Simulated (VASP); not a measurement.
## Driving VASP from ASE on PbO2 (Plattnerite)

Do ASE scripts that read PbO2 (Plattnerite) from different structure formats give one answer, and do several routes find one equilibrium volume? All runs use PBEsol. Left out of this account: 1 further run (fields: a reference on another mesh). The start is a cell from a database of measured crystal structures.

Main program and level: VASP 6.6.1; PBEsol; plane waves and PAW (Pb_d, O).

## (1) The structure

It takes space group P4_2/mnm (No. 136, tetragonal). The conventional cell has a = 4.958 Å, b = 4.958 Å, c = 3.388 Å, α = 90.00°, β = 90.00°, γ = 90.00°. Nearest to Pb lie 6 O at 2.15 to 2.17 Å. Nearest to O lie 3 Pb at 2.15 to 2.17 Å. Farther neighbours and most contacts between anions are not listed.

Structure file:

```cif
data_structure
_symmetry_space_group_name_H-M 'P4_2/mnm'
_symmetry_Int_Tables_number 136
_cell_length_a 4.9577
_cell_length_b 4.9577
_cell_length_c 3.3879
_cell_angle_alpha 90.000
_cell_angle_beta 90.000
_cell_angle_gamma 90.000
_cell_volume 83.27
loop_
_atom_site_label
_atom_site_type_symbol
_atom_site_symmetry_multiplicity
_atom_site_Wyckoff_symbol
_atom_site_fract_x
_atom_site_fract_y
_atom_site_fract_z
_atom_site_occupancy
Pb1 Pb 2 a 0.00000 0.00000 0.00000 1
O1 O 4 f 0.30720 0.30720 0.00000 1
```

## (2) A single point (PBEsol, through ASE)

A single point through ASE, with the structure read from a POSCAR.

run.py reads:

```python
import numpy as np
from ase.calculators.vasp import Vasp
from ase.io import read
from ase.dft.bandgap import bandgap

atoms = read('structure.vasp')

calc = Vasp(
    xc='pbesol',
    pp='PBE',
    prec='Accurate',
    encut=520,
    ediff=1e-06,
    nelm=100,
    ismear=-1,
    sigma=0.05,
    lreal=False,
    algo='Normal',
    nbands=32,
    lorbit=11,
    lwave=False,
    lcharg=False,
    kpar=4,
    isif=2,
    pp_version='64',
    setups={'Pb': '_d', 'O': ''},
    kpts=(6, 6, 9),
    gamma=True,
    txt='vasp.out',
)
atoms.calc = calc

print("energy (eV):", round(atoms.get_potential_energy(), 6))
print("Fermi level (eV):", round(calc.get_fermi_level(), 4))
print("forces (eV/A):")
print(np.round(atoms.get_forces(), 4))
print("stress (GPa, Voigt, tension positive):", np.round(atoms.get_stress() * 160.21766, 3))
gap, p1, p2 = bandgap(calc, direct=False)
print("gap on the mesh (eV):", round(gap, 4))
```

structure.vasp reads:

```
PbO2
1.0
    4.9577000000      0.0000000000      0.0000000000
    0.0000000000      4.9577000000      0.0000000000
    0.0000000000      0.0000000000      3.3879000000
Pb O
2 4
Direct
    0.0000000000      0.0000000000      0.0000000000
    0.5000000000      0.5000000000      0.5000000000
    0.3072000000      0.3072000000      0.0000000000
    0.1928000000      0.8072000000      0.5000000000
    0.6928000000      0.6928000000      0.0000000000
    0.8072000000      0.1928000000      0.5000000000
```

Potentials, in the order of the species: Pb_d and O (PBE family, release 64).

Started as:

```bash
$ export ASE_VASP_COMMAND="mpirun -np 4 vasp_std"
$ python run.py
```

The log of the run:

```text
energy (eV): -34.033561
Fermi level (eV): 4.359
forces (eV/A):
[[ 0.     -0.     -0.    ]
 [ 0.     -0.     -0.    ]
 [-0.0089 -0.0089  0.    ]
 [ 0.0089 -0.0089 -0.    ]
 [ 0.0089  0.0089 -0.    ]
 [-0.0089  0.0089 -0.    ]]
stress (GPa, Voigt, tension positive): [-3.214 -3.214 -4.236 -0.    -0.    -0.   ]
gap on the mesh (eV): 0.0844
```

Elapsed: 18 s, on 4 MPI ranks of Intel Xeon 6975P-C (Granite Rapids), shared host; peak memory 1.1 GiB.

Lines that name or quote the potential files are left out of all logs, and their timing lines are given in words.

ASE turned this into the INCAR:

```
ENCUT = 520.000000
SIGMA = 0.050000
EDIFF = 1.00e-06
ALGO = Normal
GGA = PS
PREC = Accurate
ISIF = 2
ISMEAR = -1
KPAR = 4
LORBIT = 11
NBANDS = 32
NELM = 100
LCHARG = .FALSE.
LWAVE = .FALSE.
LREAL = .FALSE.
```

The KPOINTS that ASE wrote:

```
KPOINTS created by Atomic Simulation Environment
0
Gamma
6 6 9
0 0 0
```

vasp.out:

```text
[banner, memory and clock lines left out]
running    4 mpi-ranks, on    1 nodes
 distrk:  each k-point on    1 cores,    4 groups
 distr:  one band on    1 cores,    1 groups

 POSCAR found type information on POSCAR PbO
 POSCAR found :  2 types and       6 ions
|                                                                             |
|               ----> ADVICE to this user running VASP <----                  |
|                                                                             |
|     You enforced a specific xc type in the INCAR file but a different       |
|     [... a line on the potential file left out ...]
|     I HOPE YOU KNOW WHAT YOU ARE DOING!                                     |
|                                                                             |

 LDA part: xc-table for (Slater+PW92), standard interpolation
 POSCAR, INCAR and KPOINTS ok, starting setup
 FFT: planning ... GRIDC
 FFT: planning ... GRID_SOFT
 FFT: planning ... GRID
 WAVECAR not read
 entering main loop
       N       E                     dE             d eps       ncg     rms          rms(c)
DAV:   1     0.679579341598E+03    0.67958E+03   -0.26489E+04  3200   0.198E+03
DAV:   2     0.502026257510E+02   -0.62938E+03   -0.60551E+03  3536   0.541E+02
DAV:   3    -0.355016572770E+02   -0.85704E+02   -0.83959E+02  4136   0.219E+02
DAV:   4    -0.389803034988E+02   -0.34786E+01   -0.34642E+01  3928   0.479E+01
DAV:   5    -0.391237506516E+02   -0.14345E+00   -0.14341E+00  4376   0.909E+00    0.130E+01
DAV:   6    -0.340905269413E+02    0.50332E+01   -0.19840E+01  5032   0.535E+01    0.434E+00
DAV:   7    -0.340903660510E+02    0.16089E-03   -0.15426E+00  3560   0.921E+00    0.268E+00
DAV:   8    -0.340603832177E+02    0.29983E-01   -0.42567E-01  5016   0.632E+00    0.113E+00
DAV:   9    -0.340340905813E+02    0.26293E-01   -0.10120E-01  5200   0.409E+00    0.121E-01
DAV:  10    -0.340353113049E+02   -0.12207E-02   -0.92828E-03  3656   0.555E-01    0.106E-01
DAV:  11    -0.340352657903E+02    0.45515E-04   -0.26016E-04  4960   0.155E-01    0.397E-02
DAV:  12    -0.340352532349E+02    0.12555E-04   -0.34880E-05  4856   0.427E-02    0.136E-02
DAV:  13    -0.340352500581E+02    0.31768E-05   -0.10306E-05  4024   0.349E-02    0.169E-03
DAV:  14    -0.340352502549E+02   -0.19683E-06   -0.12328E-06  2704   0.791E-03
   1 F= -.34035250E+02 E0= -.34033561E+02  d E =-.337834E-02
```

Parts of OUTCAR (step 2):

```text
ion  position               nearest neighbor table
   1  0.000  0.000  0.000-   3 2.15   5 2.15   4 2.17   6 2.17   4 2.17   6 2.17   2 3.89   2 3.89
                             2 3.89   2 3.89   2 3.89   2 3.89   2 3.89   2 3.89
   2  0.500  0.500  0.500-   4 2.15   6 2.15   5 2.17   3 2.17   3 2.17   5 2.17   1 3.89   1 3.89
                             1 3.89   1 3.89   1 3.89   1 3.89   1 3.89   1 3.89
   3  0.307  0.307  0.000-   1 2.15   2 2.17   2 2.17
   4  0.193  0.807  0.500-   2 2.15   1 2.17   1 2.17
   5  0.693  0.693  0.000-   1 2.15   2 2.17   2 2.17
   6  0.807  0.193  0.500-   2 2.15   1 2.17   1 2.17

  LATTYP: Found a simple tetragonal cell.
 ALAT       =     4.9577000000
 C/A-ratio  =     0.6833612361

 Subroutine GETGRP returns: Found 16 space group operations
 (whereof  8 operations were pure point group operations)

The static configuration has the point symmetry D_2h.
 The point group associated with its full space group is D_4h.

 Found     50 irreducible k-points:

   k-points           NKPTS =     50   k-points in BZ     NKDIM =     50   number of bands    NBANDS=     32

   dimension x,y,z NGX =    40 NGY =   40 NGZ =   28
   dimension x,y,z NGXF=    80 NGYF=   80 NGZF=   56

   ENCUT  =  520.0 eV  38.22 Ry    6.18 a.u.   9.22  9.22  6.30*2*pi/ulx,y,z

   NELECT =      52.0000    total number of electrons

 k-points in reciprocal lattice and weights: KPOINTS created by Atomic Simulation Env
   0.00000000  0.00000000  0.00000000       0.003
   0.16666667  0.00000000  0.00000000       0.012
   0.33333333  0.00000000  0.00000000       0.012
   0.50000000  0.00000000  0.00000000       0.006
   0.16666667  0.16666667  0.00000000       0.012
   0.33333333  0.16666667  0.00000000       0.025
   0.50000000  0.16666667  0.00000000       0.012
   0.33333333  0.33333333  0.00000000       0.012
   0.50000000  0.33333333  0.00000000       0.012
[...]
0.50000000  0.33333333  0.44444444       0.025
   0.50000000  0.50000000  0.44444444       0.006

 average (electrostatic) potential at core
       1 -90.9040       2 -90.9040       3 -69.4355       4 -69.4355       5 -69.4355
       6 -69.4355

 E-fermi :   4.3590

 k-point     1 :       0.0000    0.0000    0.0000
  band No.  band energies     occupation
    ...
     23       3.6689      2.00000
     24       3.6726      2.00000
     25       3.6897      2.00000
     26       3.6897      2.00000
     27       4.3805      0.78825
     28       8.6452      0.00000
     29      10.0973      0.00000
     30      10.0973      0.00000
     31      13.8333      0.00000
     32      14.2042      0.00000

 k-point     2 :       0.1667    0.0000    0.0000
  band No.  band energies     occupation
    ...
     23       3.6699      2.00000
     24       3.6816      2.00000
     25       3.7023      2.00000
     26       4.2494      1.79908
     27       4.4018      0.59674
     28       8.4269      0.00000
     29      10.2057      0.00000
     30      10.2617      0.00000
     31      13.8986      0.00000
     32      14.4720      0.00000

 k-point     3 :       0.3333    0.0000    0.0000
  band No.  band energies     occupation
    ...
     22       3.3236      2.00000
     23       3.6436      2.00000
     24       3.6618      2.00000
     25       3.7885      1.99998
     26       4.0465      1.99615
     27       5.5879      0.00000
     28       7.8022      0.00000
     29      10.4977      0.00000
     30      10.5865      0.00000
     31      13.9742      0.00000
    ...

  Total        1.6702424      1.6702424      2.2014175     -0.0000000      0.0000000      0.0000000
  in kB       32.1365324     32.1365324     42.3566812     -0.0000000      0.0000000      0.0000000
  external PRESSURE =      35.5432487 kB  Pullay stress =       0.0000000 kB

  energy-cutoff  :      520.00
  volume of cell :       83.27
      direct lattice vectors                 reciprocal lattice vectors
     4.957700000  0.000000000  0.000000000     0.201706436  0.000000000  0.000000000
     0.000000000  4.957700000  0.000000000     0.000000000  0.201706436  0.000000000
     0.000000000  0.000000000  3.387900000     0.000000000  0.000000000  0.295168098

 POSITION                                       TOTAL-FORCE (eV/Angst)
 -----------------------------------------------------------------------------------
      0.00000      0.00000      0.00000         0.000000     -0.000000     -0.000000
      2.47885      2.47885      1.69395         0.000000     -0.000000     -0.000000
      1.52301      1.52301      0.00000        -0.008922     -0.008922      0.000000
      0.95584      4.00186      1.69395         0.008922     -0.008922     -0.000000
      3.43469      3.43469      0.00000         0.008922      0.008922     -0.000000
      4.00186      0.95584      1.69395        -0.008922      0.008922     -0.000000
 -----------------------------------------------------------------------------------
    total drift:                                0.000000     -0.000000     -0.000000

  FREE ENERGIE OF THE ION-ELECTRON SYSTEM (eV)
  ---------------------------------------------------
  free  energy   TOTEN  =       -34.0352502549 eV

  energy  without entropy=      -34.0318719186  energy(sigma->0) =      -34.03356109

 total charge
# of ion       s       p       d       tot
------------------------------------------
    1        1.029   0.808  10.044  11.881
    2        1.029   0.808  10.044  11.881
    3        1.574   3.384   0.000   4.959
    4        1.574   3.384   0.000   4.959
    5        1.574   3.384   0.000   4.959
    6        1.574   3.384   0.000   4.959
--------------------------------------------------
tot          8.356  15.153  20.087  43.597

[... 3 further parts left out ...]
```

The gap is read on the k-mesh alone, so it is an upper bound where the band edges lie off the mesh. The gap is under twice the smearing width, so the edge states are partly filled and the run can't tell a small gap from a semimetal. The PAW data sets were made with PBE, which is usual practice but a small mismatch for other functionals. At this level the cell is under a pressure of 3.6 GPa, so at these settings it is away from equilibrium.

This step gave:

* SCF cycles: 14
* electrons: 52
* bands: 32
* irreducible k-points: 50
* symmetry operations: 16
* free energy (TOTEN): -34.04 eV
* energy at zero smearing: -34.03 eV
* Fermi energy: 4.359 eV
* pressure: 3.554 GPa
* metallic: no
* valence top at k: 0, 0, 0.1111
* conduction bottom at k: 0, 0, 0
* least direct gap at k: 0.1667, 0, 0
* gap on the k-mesh: 0.08440 eV
* least direct gap on the k-mesh: 0.1524 eV

The pressure is 3.55 GPa and the largest force 0.013 eV/Å, so the cell is not at a minimum at these settings.

## (3) Total energy, forces and stress (PBEsol, through ASE)

The single point through ASE, with the structure read from a CIF with its space group. The mesh changes to 6×6×8, so this is no clean test of the format.

run.py: that of step 2 with these lines changed.

```diff
@@ -5,3 +5,3 @@
 
-atoms = read('structure.vasp')
+atoms = read('PbO2.cif')
 
@@ -26,3 +26,3 @@
     setups={'Pb': '_d', 'O': ''},
-    kpts=(6, 6, 9),
+    kpts=(6, 6, 8),
     gamma=True,
```

PbO2.cif reads:

```cif
data_PbO2
_cell_length_a 4.95770000
_cell_length_b 4.95770000
_cell_length_c 3.38790000
_cell_angle_alpha 90.00000000
_cell_angle_beta 90.00000000
_cell_angle_gamma 90.00000000
_space_group_name_H-M_alt 'P4_2/mnm'
_space_group_name_Hall '-P 4n 2n'
_space_group_IT_number 136
loop_
_space_group_symop_operation_xyz
'x,y,z'
'-x,-y,-z'
'-y+1/2,x+1/2,z+1/2'
'y+1/2,-x+1/2,-z+1/2'
'-x,-y,z'
'x,y,-z'
'y+1/2,-x+1/2,z+1/2'
'-y+1/2,x+1/2,-z+1/2'
'x+1/2,-y+1/2,-z+1/2'
'-x+1/2,y+1/2,z+1/2'
'-y,-x,-z'
'y,x,z'
'-x+1/2,y+1/2,-z+1/2'
'x+1/2,-y+1/2,z+1/2'
'y,x,-z'
'-y,-x,z'
loop_
_atom_site_label
_atom_site_type_symbol
_atom_site_symmetry_multiplicity
_atom_site_Wyckoff_symbol
_atom_site_fract_x
_atom_site_fract_y
_atom_site_fract_z
_atom_site_occupancy
Pb1 Pb 2 a 0.0000000000 0.0000000000 0.0000000000 1
O1 O 4 f 0.3072000000 0.3072000000 0.0000000000 1
```

The log of the run:

```text
energy (eV): -34.034167
Fermi level (eV): 4.3579
forces (eV/A):
[[ 0.      0.     -0.    ]
 [ 0.      0.     -0.    ]
 [-0.0089 -0.0089  0.    ]
 [ 0.0089  0.0089 -0.    ]
 [ 0.0089 -0.0089 -0.    ]
 [-0.0089  0.0089 -0.    ]]
stress (GPa, Voigt, tension positive): [-3.218 -3.218 -4.238 -0.    -0.    -0.   ]
gap on the mesh (eV): 0.1065
```

Elapsed: 18 s, on 4 MPI ranks; peak memory 1 GiB; 68 s of CPU time.

The INCAR that ASE wrote:

```
ENCUT = 520.000000
SIGMA = 0.050000
EDIFF = 1.00e-06
ALGO = Normal
GGA = PS
PREC = Accurate
ISIF = 2
ISMEAR = -1
KPAR = 4
LORBIT = 11
NBANDS = 32
NELM = 100
LCHARG = .FALSE.
LWAVE = .FALSE.
LREAL = .FALSE.
```

ASE turned this into the KPOINTS:

```
KPOINTS created by Atomic Simulation Environment
0
Gamma
6 6 8
0 0 0
```

vasp.out:

```text
[banner, memory and clock lines left out]
running    4 mpi-ranks, on    1 nodes
 distrk:  each k-point on    1 cores,    4 groups
 distr:  one band on    1 cores,    1 groups

 POSCAR found type information on POSCAR PbO
 POSCAR found :  2 types and       6 ions
 [... a notice as in an earlier step ...]

 LDA part: xc-table for (Slater+PW92), standard interpolation
 POSCAR, INCAR and KPOINTS ok, starting setup
 FFT: planning ... GRIDC
 FFT: planning ... GRID_SOFT
 FFT: planning ... GRID
 WAVECAR not read
 entering main loop
       N       E                     dE             d eps       ncg     rms          rms(c)
DAV:   1     0.681930358582E+03    0.68193E+03   -0.26289E+04  3200   0.199E+03
DAV:   2     0.486498818014E+02   -0.63328E+03   -0.60696E+03  3584   0.540E+02
DAV:   3    -0.356215693178E+02   -0.84271E+02   -0.82839E+02  4152   0.218E+02
DAV:   4    -0.389822483555E+02   -0.33607E+01   -0.33501E+01  3896   0.475E+01
DAV:   5    -0.391236533162E+02   -0.14140E+00   -0.14137E+00  4416   0.914E+00    0.130E+01
DAV:   6    -0.340902200855E+02    0.50334E+01   -0.19883E+01  5072   0.535E+01    0.434E+00
DAV:   7    -0.340907954428E+02   -0.57536E-03   -0.15507E+00  3616   0.922E+00    0.268E+00
DAV:   8    -0.340610344011E+02    0.29761E-01   -0.42667E-01  5040   0.632E+00    0.113E+00
DAV:   9    -0.340346368198E+02    0.26398E-01   -0.10178E-01  5272   0.410E+00    0.120E-01
DAV:  10    -0.340358699683E+02   -0.12331E-02   -0.93728E-03  3632   0.556E-01    0.105E-01
DAV:  11    -0.340358240169E+02    0.45951E-04   -0.26401E-04  5000   0.154E-01    0.398E-02
DAV:  12    -0.340358117852E+02    0.12232E-04   -0.33798E-05  4872   0.428E-02    0.145E-02
DAV:  13    -0.340358081377E+02    0.36475E-05   -0.13003E-05  4128   0.399E-02    0.225E-03
DAV:  14    -0.340358084116E+02   -0.27391E-06   -0.15208E-06  2784   0.919E-03
   1 F= -.34035808E+02 E0= -.34034167E+02  d E =-.328262E-02
```

Parts of OUTCAR (step 3):

```text
 Found     50 irreducible k-points:

   NELECT =      52.0000    total number of electrons

 E-fermi :   4.3579

 k-point     1 :       0.0000    0.0000    0.0000
  band No.  band energies     occupation
    ...
     23       3.6690      2.00000
     24       3.6727      2.00000
     25       3.6897      2.00000
     26       3.6897      2.00000
     27       4.3806      0.77650
     28       8.6453      0.00000
     29      10.0973      0.00000
     30      10.0973      0.00000
     31      13.8333      0.00000
     32      14.2042      0.00000

 k-point     2 :       0.1667    0.0000    0.0000
  band No.  band energies     occupation
    ...
     23       3.6699      2.00000
     24       3.6815      2.00000
     25       3.7023      2.00000
     26       4.2495      1.79457
     27       4.4019      0.58628
     28       8.4269      0.00000
     29      10.2057      0.00000
     30      10.2617      0.00000
     31      13.8986      0.00000
     32      14.4697      0.00000

  Total        1.6724816      1.6724816      2.2025212      0.0000000      0.0000000      0.0000000
  in kB       32.1796167     32.1796167     42.3779178      0.0000000      0.0000000      0.0000000
  external PRESSURE =      35.5790504 kB  Pullay stress =       0.0000000 kB

 POSITION                                       TOTAL-FORCE (eV/Angst)
 -----------------------------------------------------------------------------------
      0.00000      0.00000      0.00000         0.000000      0.000000     -0.000000
      2.47885      2.47885      1.69395         0.000000      0.000000     -0.000000
      1.52301      1.52301      0.00000        -0.008927     -0.008927      0.000000
      3.43469      3.43469      0.00000         0.008927      0.008927     -0.000000
      0.95584      4.00186      1.69395         0.008927     -0.008927     -0.000000
      4.00186      0.95584      1.69395        -0.008927      0.008927     -0.000000
 -----------------------------------------------------------------------------------
    total drift:                                0.000000     -0.000000     -0.000000

  FREE ENERGIE OF THE ION-ELECTRON SYSTEM (eV)
  ---------------------------------------------------
  free  energy   TOTEN  =       -34.0358084116 eV

  energy  without entropy=      -34.0325257940  energy(sigma->0) =      -34.03416710

[... 8 parts as in an earlier step ...]

[... 7 further parts left out ...]
```

This step gave:

```
Fermi energy      : 4.358 eV
pressure          : 3.558 GPa
valence top at k  : 0, 0, 0.125
gap on the k-mesh : 0.1065 eV
```

The energy lies -0.10 meV an atom from the first script, on another mesh.

(Continued in part 2 of 3.)

[Lines on the potential files, build, host, timing and source positions are cut from VASP's logs without a mark.]

[Logs are printed without paths, hosts, clocks, repeated set-up lines and the standing remarks that a program may print on its own settings, such as how far it seeks lower states.]

[Hosts, paths, dates, database ids (printed as entryN), source tags and the programs' standing remarks are cut or masked in the printed files.]

[A measured line is paired with the nearest computed mode of its activity, which favours agreement.]

[In band tables of VASP the shares of atoms and orbitals are scaled to a sum of 1 inside the atoms' spheres.]
